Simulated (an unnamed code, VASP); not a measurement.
# Mg2NiH4 (C2/c): VASP beside the unnamed code, part 3 of 3

One calculation is typed for both programs; each brings its own data sets. How far apart do they land? Of the first pair: The structure shown is the start of the unnamed-code relaxation below; VASP solves that cell, so the two are compared at the walk's first step.

VASP 6.6.1 and the unnamed code.

So far. Step 4 (Side by side): The forces differ by 9.0 meV/Å r.m.s., which is 15.4 % of the r.m.s. force of 0.059 eV/Å (both taken over all components). Step 5 (unnamed code: relaxation, PBEsol): This is the run of step 2 again, met here at its other cell.

### 6. VASP: single point, PBEsol, relaxed cell, pair 2

Level of this step: PBEsol, no spin polarisation; plane waves and PAW (Mg, Ni, H) (VASP).

The same cell, functional, mesh and smearing now go to VASP, with its own data sets.

INCAR reads:

```
SYSTEM = Mg2NiH4
PREC = Accurate
ENCUT = 600
EDIFF = 1E-06
NELM = 120
ISMEAR = -1
SIGMA = 0.01
LREAL = .FALSE.
ALGO = Normal
GGA = PS
NBANDS = 56
LASPH = .TRUE.
LORBIT = 11
LWAVE = .FALSE.
LCHARG = .FALSE.
ISIF = 2
GGA_COMPAT = .FALSE.
EFERMI = MIDGAP
KPAR = 4
```

POSCAR reads:

```
Mg2NiH4
1.0
    7.0539311433     -3.1707062684      0.0126338231
    7.0539311433      3.1707062684      0.0126338231
   -2.5115133325      0.0000000000      5.8949358539
Mg Ni H
8 4 16
Direct
    0.7757261232      0.7501134188      0.5805173903
    0.2498865812      0.2242738768      0.9194826097
    0.2242738768      0.2498865812      0.4194826097
    0.7501134188      0.7757261232      0.0805173903
    0.9841659822      0.0158340178      0.7500000000
    0.0158340178      0.9841659822      0.2500000000
    0.4826516335      0.5173483665      0.7500000000
    0.5173483665      0.4826516335      0.2500000000
    0.8883441643      0.3496234090      0.5819528073
    0.6503765910      0.1116558357      0.9180471927
    0.1116558357      0.6503765910      0.4180471927
    0.3496234090      0.8883441643      0.0819528073
    0.8993812585      0.5146694823      0.8038866303
    0.4853305177      0.1006187415      0.6961133697
    0.1006187415      0.4853305177      0.1961133697
    0.5146694823      0.8993812585      0.3038866303
    0.8282781363      0.4475306666      0.3730827524
    0.5524693334      0.1717218637      0.1269172476
    0.1717218637      0.5524693334      0.6269172476
    0.4475306666      0.8282781363      0.8730827524
    0.7233618214      0.2888161530      0.5415792382
    0.7111838470      0.2766381786      0.9584207618
    0.2766381786      0.7111838470      0.4584207618
    0.2888161530      0.7233618214      0.0415792382
    0.1369094925      0.1119922534      0.5794095043
    0.8880077466      0.8630905075      0.9205904957
    0.8630905075      0.8880077466      0.4205904957
    0.1119922534      0.1369094925      0.0794095043
```

KPOINTS reads:

```
Automatic mesh
0
Gamma
5 5 5
0 0 0
```

The projector-augmented-wave data sets are Mg, Ni and H (PBE family, release 64).

Started as:

```console
mpirun -np 4 vasp_std
```

Output:

```text
[banner, memory and clock lines left out]
running    4 mpi-ranks, on    1 nodes
[...]
[... a notice as in an earlier step ...]

 [... a notice as in an earlier step ...]

 LDA part: xc-table for (Slater+PW92), standard interpolation
 POSCAR, INCAR and KPOINTS ok, starting setup
[...]
entering main loop
       N       E                     dE             d eps       ncg     rms          rms(c)
DAV:   1     0.416630192878E+03    0.41663E+03   -0.29988E+04  4368   0.134E+03
DAV:   2    -0.627602946903E+02   -0.47939E+03   -0.44757E+03  4384   0.292E+02
DAV:   3    -0.107500762629E+03   -0.44740E+02   -0.43683E+02  5176   0.110E+02
DAV:   4    -0.108738492653E+03   -0.12377E+01   -0.12330E+01  5248   0.174E+01
[...]
DAV:  13    -0.990866870871E+02    0.82743E-04   -0.20499E-04  6688   0.161E-01    0.202E-02
DAV:  14    -0.990866941918E+02   -0.71046E-05   -0.64958E-05  5736   0.412E-02    0.634E-03
DAV:  15    -0.990866943209E+02   -0.12914E-06   -0.40682E-06  5064   0.151E-02
   1 F= -.99086694E+02 E0= -.99086694E+02  d E =0.000000E+00
```

OUTCAR, selected parts (step 6):

```text
  Total       -0.2066017     -0.2794323     -0.2637736      0.0000000      0.0000000      0.0249285
  in kB       -1.2543450     -1.6965225     -1.6014537      0.0000000      0.0000000      0.1513490
  external PRESSURE =      -1.5174404 kB  Pullay stress =       0.0000000 kB

 POSITION                                       TOTAL-FORCE (eV/Angst)
 -----------------------------------------------------------------------------------
      9.30519     -0.08121      3.44139         0.003159      0.000744     -0.000804
      1.03540     -0.08121      5.42628        -0.003159      0.000744      0.000804
      2.29116      0.08121      2.47881        -0.003159     -0.000744      0.000804
     10.56095      0.08121      0.49392         0.003159     -0.000744     -0.000804
      5.17030     -3.07030      4.43384         0.000000      0.007637     -0.000000
      6.42605      3.07030      1.48637         0.000000     -0.007637     -0.000000
      5.17030      0.11001      4.43384         0.000000      0.002614     -0.000000
      6.42605     -0.11001      1.48637         0.000000     -0.002614     -0.000000
      7.27096     -1.70813      3.44621         0.000905      0.001780     -0.000163
      3.06964     -1.70813      5.42146        -0.000905      0.001780      0.000163
      4.32539      1.70813      2.47399        -0.000905     -0.001780      0.000163
      8.52671      1.70813      0.49875         0.000905     -0.001780     -0.000163
      7.95564     -1.21981      4.75672         0.008517      0.006251      0.016433
      2.38495     -1.21981      4.11095        -0.008517      0.006251     -0.016433
[...]
-----------------------------------------------------------------------------------
    total drift:                                0.000000      0.000000     -0.000000

  FREE ENERGIE OF THE ION-ELECTRON SYSTEM (eV)
  ---------------------------------------------------
  free  energy   TOTEN  =       -99.0866943209 eV

  energy  without entropy=      -99.0866943209  energy(sigma->0) =      -99.08669432

[... 1 part as in an earlier step ...]

[... 2 further parts left out ...]
[key lines of the parts left out:]
E-fermi :   3.7917
```

The run ends at a pressure of -0.15 GPa, with forces up to 0.021 eV/Å.

### 7. Comparison

What differs besides the data sets and the points named for the pairs above, as far as they apply: the data sets hold 168 valence electrons in the unnamed code (on its default PAW (the set named soft_2) files) and 72 in VASP; the cutoff is 420 eV in the unnamed code and 600 eV in VASP; the unnamed code's pressure holds a Pulay correction, VASP's none. Total energies have different zeros and are not compared.

Both answers:

```
              quantity  unnamed  VASP  difference
        pressure (GPa)   -0.01  -0.15       +0.14
gap on the k mesh (eV)   1.496  1.496       0.000
```

The largest component of a force difference here is 18 meV/Å. A gap on the mesh is an upper bound, since the band edges may lie between its points.

### 8. Results

- r.m.s. force difference (single point, PBEsol, start cell, pair 1): 9.0 meV/Å
- difference in gap on the k mesh (single point, PBEsol, relaxed cell, pair 2): 3.7e-4 eV
- r.m.s. force difference (single point, PBEsol, relaxed cell, pair 2): 8.3 meV/Å

**Reading.** The r.m.s. force difference is 9.0 meV/Å (single point, PBEsol, start cell, pair 1), within the 12 meV/Å picked in this series as the mark of a large difference. The data sets hold unlike numbers of valence electrons (168 in the unnamed code and 72 in VASP), so part of the differences may come from the potentials. How closely two codes agree says nothing of how well the functional describes the real material.

[Lines on the potential files, build, host, timing and source positions are cut from VASP's logs without a mark.]

[Logs are printed without paths, hosts, clocks, repeated set-up lines and the standing remarks that a program may print on its own settings, such as how far it seeks lower states.]

[Hosts, paths, dates, database ids (printed as entryN), source tags and the programs' standing remarks are cut or masked in the printed files.]

[VASP runs that did not converge can be left out without a line of their own.]
